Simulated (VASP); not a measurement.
# MnO2 (Fd-3m) in VASP: electric field gradients with PBEsol+U

Aim: the electric field gradients of MnO2 with PBEsol+U.

Everything below comes from runs of VASP 6.6.1. Logs are shortened: lines on timing, memory, paths and dates and some standing lists are left out, and cuts for length are marked.

### 1 The cell of the first run

Symmetry: Fd-3m, No. 227, cubic system. Conventional cell: a = 8.040 Å, b = 8.040 Å, c = 8.040 Å, α = 90.00°, β = 90.00°, γ = 90.00°. Within 2.5 Å of Mn (site symmetry -3m) lie 6 O at 1.91 Å. O (site symmetry 3m) has 3 Mn at 1.91 Å and 3 O at 2.53 Å within 2.6 Å.

### 2 Electric field gradients, PBEsol+U, collinear spin, ferromagnetic start

The input, INCAR:

```
ALGO     = Normal         # electronic algorithm
EDIFF    = 1E-8           # SCF threshold, eV
ENCUT    = 520            # plane-wave cutoff, eV
GGA      = PS             # functional
ISIF     = 2              # what is computed and relaxed
ISMEAR   = -1             # smearing method
ISPIN    = 2              # spin polarisation
LASPH    = True           # aspherical terms in the spheres
LCHARG   = False          # write CHGCAR
LDAU     = True           # DFT+U
LDAUJ    = 0 0          
LDAUL    = 2 -1           # shell
LDAUPRINT= 1            
LDAUTYPE = 2            
LDAUU    = 3 0            # U, eV
LEFG     = True         
LMAXMIX  = 4              # l up to which the mixer works
LORBIT   = 11             # projections on sites
LREAL    = False          # projectors in reciprocal space
LWAVE    = False          # write WAVECAR
MAGMOM   = 2.8 2.8 2.8 2.8 0 0 0 0 0 0 0 0 # initial moments
NBANDS   = 66             # bands
NELM     = 150            # most SCF steps
PREC     = Accurate       # precision mode
SIGMA    = 0.02           # smearing width, eV
```

The input, KPOINTS:

```
k-points
0
Gamma
  5 5 5
```

The input, POSCAR:

```
MnO2
1.0
    0.0000000000      4.0199925062      4.0199925062
    4.0199925062      0.0000000000      4.0199925062
    4.0199925062      4.0199925062      0.0000000000
Mn O
4 8
Direct
    0.1250000000      0.1250000000      0.1250000000
    0.1250000000      0.1250000000      0.6250000000
    0.6250000000      0.1250000000      0.1250000000
    0.1250000000      0.6250000000      0.1250000000
    0.3614535263      0.3614535263      0.3614535263
    0.3614535263      0.3614535263      0.9156394211
    0.9156394211      0.3614535263      0.3614535263
    0.3614535263      0.9156394211      0.3614535263
    0.8885464737      0.8885464737      0.3343605789
    0.8885464737      0.8885464737      0.8885464737
    0.8885464737      0.3343605789      0.8885464737
    0.3343605789      0.8885464737      0.8885464737
```

Potentials or basis: VASP PAW PBE potentials, release 64 (Mn_pv, O).

Launch:

```
$ cat potpaw_PBE.64/Mn_pv/POTCAR potpaw_PBE.64/O/POTCAR > POTCAR
$ mpirun -np 1 vasp_std > vasp.out
```

OUTCAR:

```text
EDIFF = 1E-8
   ENCUT = 520
   GGA = PS
   ISIF = 2
   ISMEAR = -1
   ISPIN = 2
   LASPH = True
   LORBIT = 11
   LREAL = False
   NELM = 150
   PREC = Accurate

 ion  position               nearest neighbor table
   1  0.125  0.125  0.125-   6 1.91   7 1.91   8 1.91   9 1.91  11 1.91  12 1.91   2 2.84   3 2.84
                             4 2.84   2 2.84   4 2.84   3 2.84
   2  0.125  0.125  0.625-   5 1.91  10 1.91   8 1.91   7 1.91  11 1.91  12 1.91   1 2.84   1 2.84
                             3 2.84   4 2.84   4 2.84   3 2.84
   3  0.625  0.125  0.125-   5 1.91  10 1.91   8 1.91   9 1.91   6 1.91  11 1.91   1 2.84   2 2.84
                             4 2.84   1 2.84   2 2.84   4 2.84
   4  0.125  0.625  0.125-   5 1.91  10 1.91   7 1.91   9 1.91   6 1.91  12 1.91   1 2.84   2 2.84
                             1 2.84   2 2.84   3 2.84   3 2.84
   5  0.361  0.361  0.361-   2 1.91   3 1.91   4 1.91
   6  0.361  0.361  0.916-   1 1.91   3 1.91   4 1.91
   7  0.916  0.361  0.361-   1 1.91   2 1.91   4 1.91
   8  0.361  0.916  0.361-   1 1.91   2 1.91   3 1.91
   9  0.889  0.889  0.334-   1 1.91   3 1.91   4 1.91
  10  0.889  0.889  0.889-   2 1.91   3 1.91   4 1.91
  11  0.889  0.334  0.889-   1 1.91   2 1.91   3 1.91
  12  0.334  0.889  0.889-   1 1.91   2 1.91   4 1.91

  LATTYP: Found a face centered cubic cell.
 ALAT       =     8.0399850124

  Lattice vectors:

 A1 = (   0.0000000000,   4.0199925062,   4.0199925062)
 A2 = (   4.0199925062,   0.0000000000,   4.0199925062)
 A3 = (   4.0199925062,   4.0199925062,   0.0000000000)

Analysis of symmetry for initial positions (statically):
=====================================================================
 Subroutine PRICEL returns:
 Original cell was already a primitive cell.

 Routine SETGRP: Setting up the symmetry group for a
 face centered cubic supercell.

 Subroutine GETGRP returns: Found 48 space group operations
 (whereof 24 operations were pure point group operations)
 out of a pool of 48 trial point group operations.

The static configuration has the point symmetry T_d .
 The point group associated with its full space group is O_h .

Analysis of symmetry for dynamics (positions and initial velocities):
=====================================================================
 Subroutine PRICEL returns:
 Original cell was already a primitive cell.

 Routine SETGRP: Setting up the symmetry group for a
 face centered cubic supercell.

 Subroutine GETGRP returns: Found 48 space group operations
 (whereof 24 operations were pure point group operations)
 out of a pool of 48 trial point group operations.

The dynamic configuration has the point symmetry T_d .
 The point group associated with its full space group is O_h .

Analysis of structural, dynamic, and magnetic symmetry:
=====================================================================
 Subroutine PRICEL returns:
 Original cell was already a primitive cell.

 Routine SETGRP: Setting up the symmetry group for a
 face centered cubic supercell.

 Subroutine GETGRP returns: Found 48 space group operations
 (whereof 24 operations were pure point group operations)
 out of a pool of 48 trial point group operations.

The overall configuration has the point symmetry T_d .
 The point group associated with its full space group is O_h .

 Subroutine INISYM returns: Found 48 space group operations
 (whereof 24 operations are pure point group operations),
 and found     1 'primitive' translations

----------------------------------------------------------------------------------------

                                     Primitive cell

  volume of cell :     129.9289

[... 942 lines left out ...]
  band No.  band energies     occupation
      1     -44.2966      1.00000
      2     -44.1216      1.00000
      3     -44.1216      1.00000
      4     -44.1216      1.00000
      5     -43.9700      1.00000
      6     -43.9700      1.00000
[... 639 lines left out ...]
     61       7.1148      0.00000
     62       7.1790      0.00000
 [bands above 62 left out]

------------------------ aborting loop because EDIFF is reached ----------------------------------------

  FORCE on cell =-STRESS in cart. coord.  units (eV):
  Direction    XX          YY          ZZ          XY          YZ          ZX
  --------------------------------------------------------------------------------------
  -------------------------------------------------------------------------------------
  Total        1.3408419      1.3408419      1.3408419      0.0000000      0.0000000     -0.0000000
  in kB       16.5341711     16.5341711     16.5341711      0.0000000      0.0000000     -0.0000000
  external PRESSURE =      16.5341711 kB  Pullay stress =       0.0000000 kB

 VOLUME and BASIS-vectors are now :
 -----------------------------------------------------------------------------
  energy-cutoff  :      520.00
  volume of cell :      129.93
      direct lattice vectors                 reciprocal lattice vectors
     0.000000000  4.019992506  4.019992506    -0.124378341  0.124378341  0.124378341
     4.019992506  0.000000000  4.019992506     0.124378341 -0.124378341  0.124378341
     4.019992506  4.019992506  0.000000000     0.124378341  0.124378341 -0.124378341

 POSITION                                       TOTAL-FORCE (eV/Angst)
 -----------------------------------------------------------------------------------
      1.00500      1.00500      1.00500         0.000000      0.000000      0.000000
      3.01499      3.01499      1.00500         0.000000      0.000000      0.000000
      1.00500      3.01499      3.01499         0.000000      0.000000      0.000000
      3.01499      1.00500      3.01499         0.000000      0.000000      0.000000
      2.90608      2.90608      2.90608        -0.000814     -0.000814     -0.000814
      5.13390      5.13390      2.90608         0.000814      0.000814     -0.000814
      2.90608      5.13390      5.13390        -0.000814      0.000814      0.000814
      5.13390      2.90608      5.13390         0.000814     -0.000814      0.000814
      4.91608      4.91608      7.14390        -0.000814     -0.000814      0.000814
      7.14390      7.14390      7.14390         0.000814      0.000814      0.000814
      4.91608      7.14390      4.91608        -0.000814      0.000814     -0.000814
      7.14390      4.91608      4.91608         0.000814     -0.000814     -0.000814
 -----------------------------------------------------------------------------------
    total drift:                                0.000000      0.000000      0.000000

  FREE ENERGIE OF THE ION-ELECTRON SYSTEM (eV)
  ---------------------------------------------------
  free  energy   TOTEN  =       -91.7975099622 eV

  energy  without entropy=      -91.7975099622  energy(sigma->0) =      -91.79750996

 Electric field gradients (V/A^2)
---------------------------------------------------------------------
 ion       V_xx      V_yy      V_zz      V_xy      V_xz      V_yz
---------------------------------------------------------------------
   1       0.000     0.000    -0.000   -12.747   -12.747   -12.747
   2      -0.001    -0.001     0.002   -12.745    12.735    12.735
   3       0.002    -0.001    -0.001    12.735    12.735   -12.745
   4      -0.001     0.002    -0.001    12.735   -12.745    12.735
   5      -0.000     0.000     0.000   -15.547   -15.547   -15.547
   6       0.001     0.001    -0.002   -15.549    15.551    15.551
   7      -0.002     0.001     0.001    15.551    15.551   -15.549
   8       0.001    -0.002     0.001    15.551   -15.549    15.551
   9       0.001     0.001    -0.002   -15.549    15.551    15.551
  10       0.000     0.000    -0.000   -15.547   -15.547   -15.547
  11       0.001    -0.002     0.001    15.551   -15.549    15.551
  12      -0.002     0.001     0.001    15.551    15.551   -15.549
---------------------------------------------------------------------

 Electric field gradients after diagonalization (V/A^2)
 (convention: |V_zz| > |V_xx| > |V_yy|)
----------------------------------------------------------------------
 ion       V_xx      V_yy      V_zz     asymmetry (V_yy - V_xx)/ V_zz
----------------------------------------------------------------------
   1      12.747    12.747   -25.494       0.000
   2      12.744    12.733   -25.477       0.000
   3      12.744    12.733   -25.477       0.000
   4      12.744    12.733   -25.477       0.000
   5      15.547    15.547   -31.094       0.000
   6      15.550    15.550   -31.100       0.000
   7      15.550    15.550   -31.100       0.000
   8      15.550    15.550   -31.100       0.000
   9      15.550    15.550   -31.100       0.000
  10      15.547    15.547   -31.094       0.000
  11      15.550    15.550   -31.100       0.000
  12      15.550    15.550   -31.100       0.000
----------------------------------------------------------------------

           NMR quadrupolar parameters

 Cq : quadrupolar parameter    Cq=e*Q*V_zz/h
 eta: asymmetry parameters     (V_yy - V_xx)/ V_zz
 Q  : nuclear electric quadrupole moment in mb (millibarn)
----------------------------------------------------------------------
 ion       Cq(MHz)       eta       Q (mb)
----------------------------------------------------------------------
   1      -0.062       0.000       1.000
   2      -0.062       0.000       1.000
   3      -0.062       0.000       1.000
   4      -0.062       0.000       1.000
   5      -0.075       0.000       1.000
   6      -0.075       0.000       1.000
   7      -0.075       0.000       1.000
   8      -0.075       0.000       1.000
   9      -0.075       0.000       1.000
  10      -0.075       0.000       1.000
  11      -0.075       0.000       1.000
  12      -0.075       0.000       1.000
----------------------------------------------------------------------

 total charge

# of ion       s       p       d       tot
------------------------------------------
    1        0.365   6.484   4.895  11.744
    2        0.365   6.484   4.895  11.744
    3        0.365   6.484   4.895  11.744
    4        0.365   6.484   4.895  11.744
    5        1.578   3.403   0.000   4.981
    6        1.578   3.403   0.000   4.981
    7        1.578   3.403   0.000   4.981
    8        1.578   3.403   0.000   4.981
    9        1.578   3.403   0.000   4.981
   10        1.578   3.403   0.000   4.981
   11        1.578   3.403   0.000   4.981
   12        1.578   3.403   0.000   4.981
--------------------------------------------------
tot         14.088  53.159  19.580  86.827

 magnetization (x)

# of ion       s       p       d       tot
------------------------------------------
    1        0.030   0.041   2.997   3.067
    2        0.030   0.041   2.997   3.067
    3        0.030   0.041   2.997   3.067
    4        0.030   0.041   2.997   3.067
    5        0.002  -0.056   0.000  -0.054
    6        0.002  -0.056   0.000  -0.054
    7        0.002  -0.056   0.000  -0.054
    8        0.002  -0.056   0.000  -0.054
    9        0.002  -0.056   0.000  -0.054
   10        0.002  -0.056   0.000  -0.054
   11        0.002  -0.056   0.000  -0.054
   12        0.002  -0.056   0.000  -0.054
--------------------------------------------------
tot          0.135  -0.287  11.988  11.836
```

Wall time 2.8 min (1 thread of Intel Xeon 6975P-C (Granite Rapids), shared host); peak memory 0.36 GiB.

Results:

```
Free energy                                           : -91.7975 eV
Pressure                                              : 1.7 GPa
Band gap on the k mesh                                : 1.83 eV (least direct gap 2.05 eV)
Net moment                                            : 12.00 μB per cell
Site moments                                          : Mn +3.07; O -0.05 μB
Largest electric field gradient by atom               : Mn -25.5; O -31.1 V/Å²
Valence electrons inside the program's atomic spheres : Mn 11.74; O 4.98
```

Electric field gradients, principal values (V/Å²):
```csv
atom,least,middle,greatest (by size)
1 Mn,12.747,12.747,-25.494
2 Mn,12.733,12.744,-25.477
3 Mn,12.733,12.744,-25.477
4 Mn,12.733,12.744,-25.477
5 O,15.547,15.547,-31.094
6 O,15.550,15.550,-31.100
7 O,15.550,15.550,-31.100
8 O,15.550,15.550,-31.100
9 O,15.550,15.550,-31.100
10 O,15.547,15.547,-31.094
11 O,15.550,15.550,-31.100
12 O,15.550,15.550,-31.100
```

Eigenvalues of the final occupation matrices:
```csv
site,spin,trace,eigenvalues
site 1 d,1,3.96,0.54 0.54 0.96 0.96 0.96
site 1 d,2,0.96,0.09 0.09 0.12 0.34 0.34
site 2 d,1,3.96,0.54 0.54 0.96 0.96 0.96
site 2 d,2,0.96,0.09 0.09 0.12 0.34 0.34
site 3 d,1,3.96,0.54 0.54 0.96 0.96 0.96
site 3 d,2,0.96,0.09 0.09 0.12 0.34 0.34
site 4 d,1,3.96,0.54 0.54 0.96 0.96 0.96
site 4 d,2,0.96,0.09 0.09 0.12 0.34 0.34
```

Caveat: without QUAD_EFG the Cq values of the log hold for a quadrupole moment of 1 mb, not for the nuclei; the PAW data sets were made with another functional, which shifts forces and pressure a little; an odd mesh through Γ misses points on the zone boundary, where band edges can lie; only a ferromagnetic start was run, and an antiferromagnetic order may lie lower in energy.
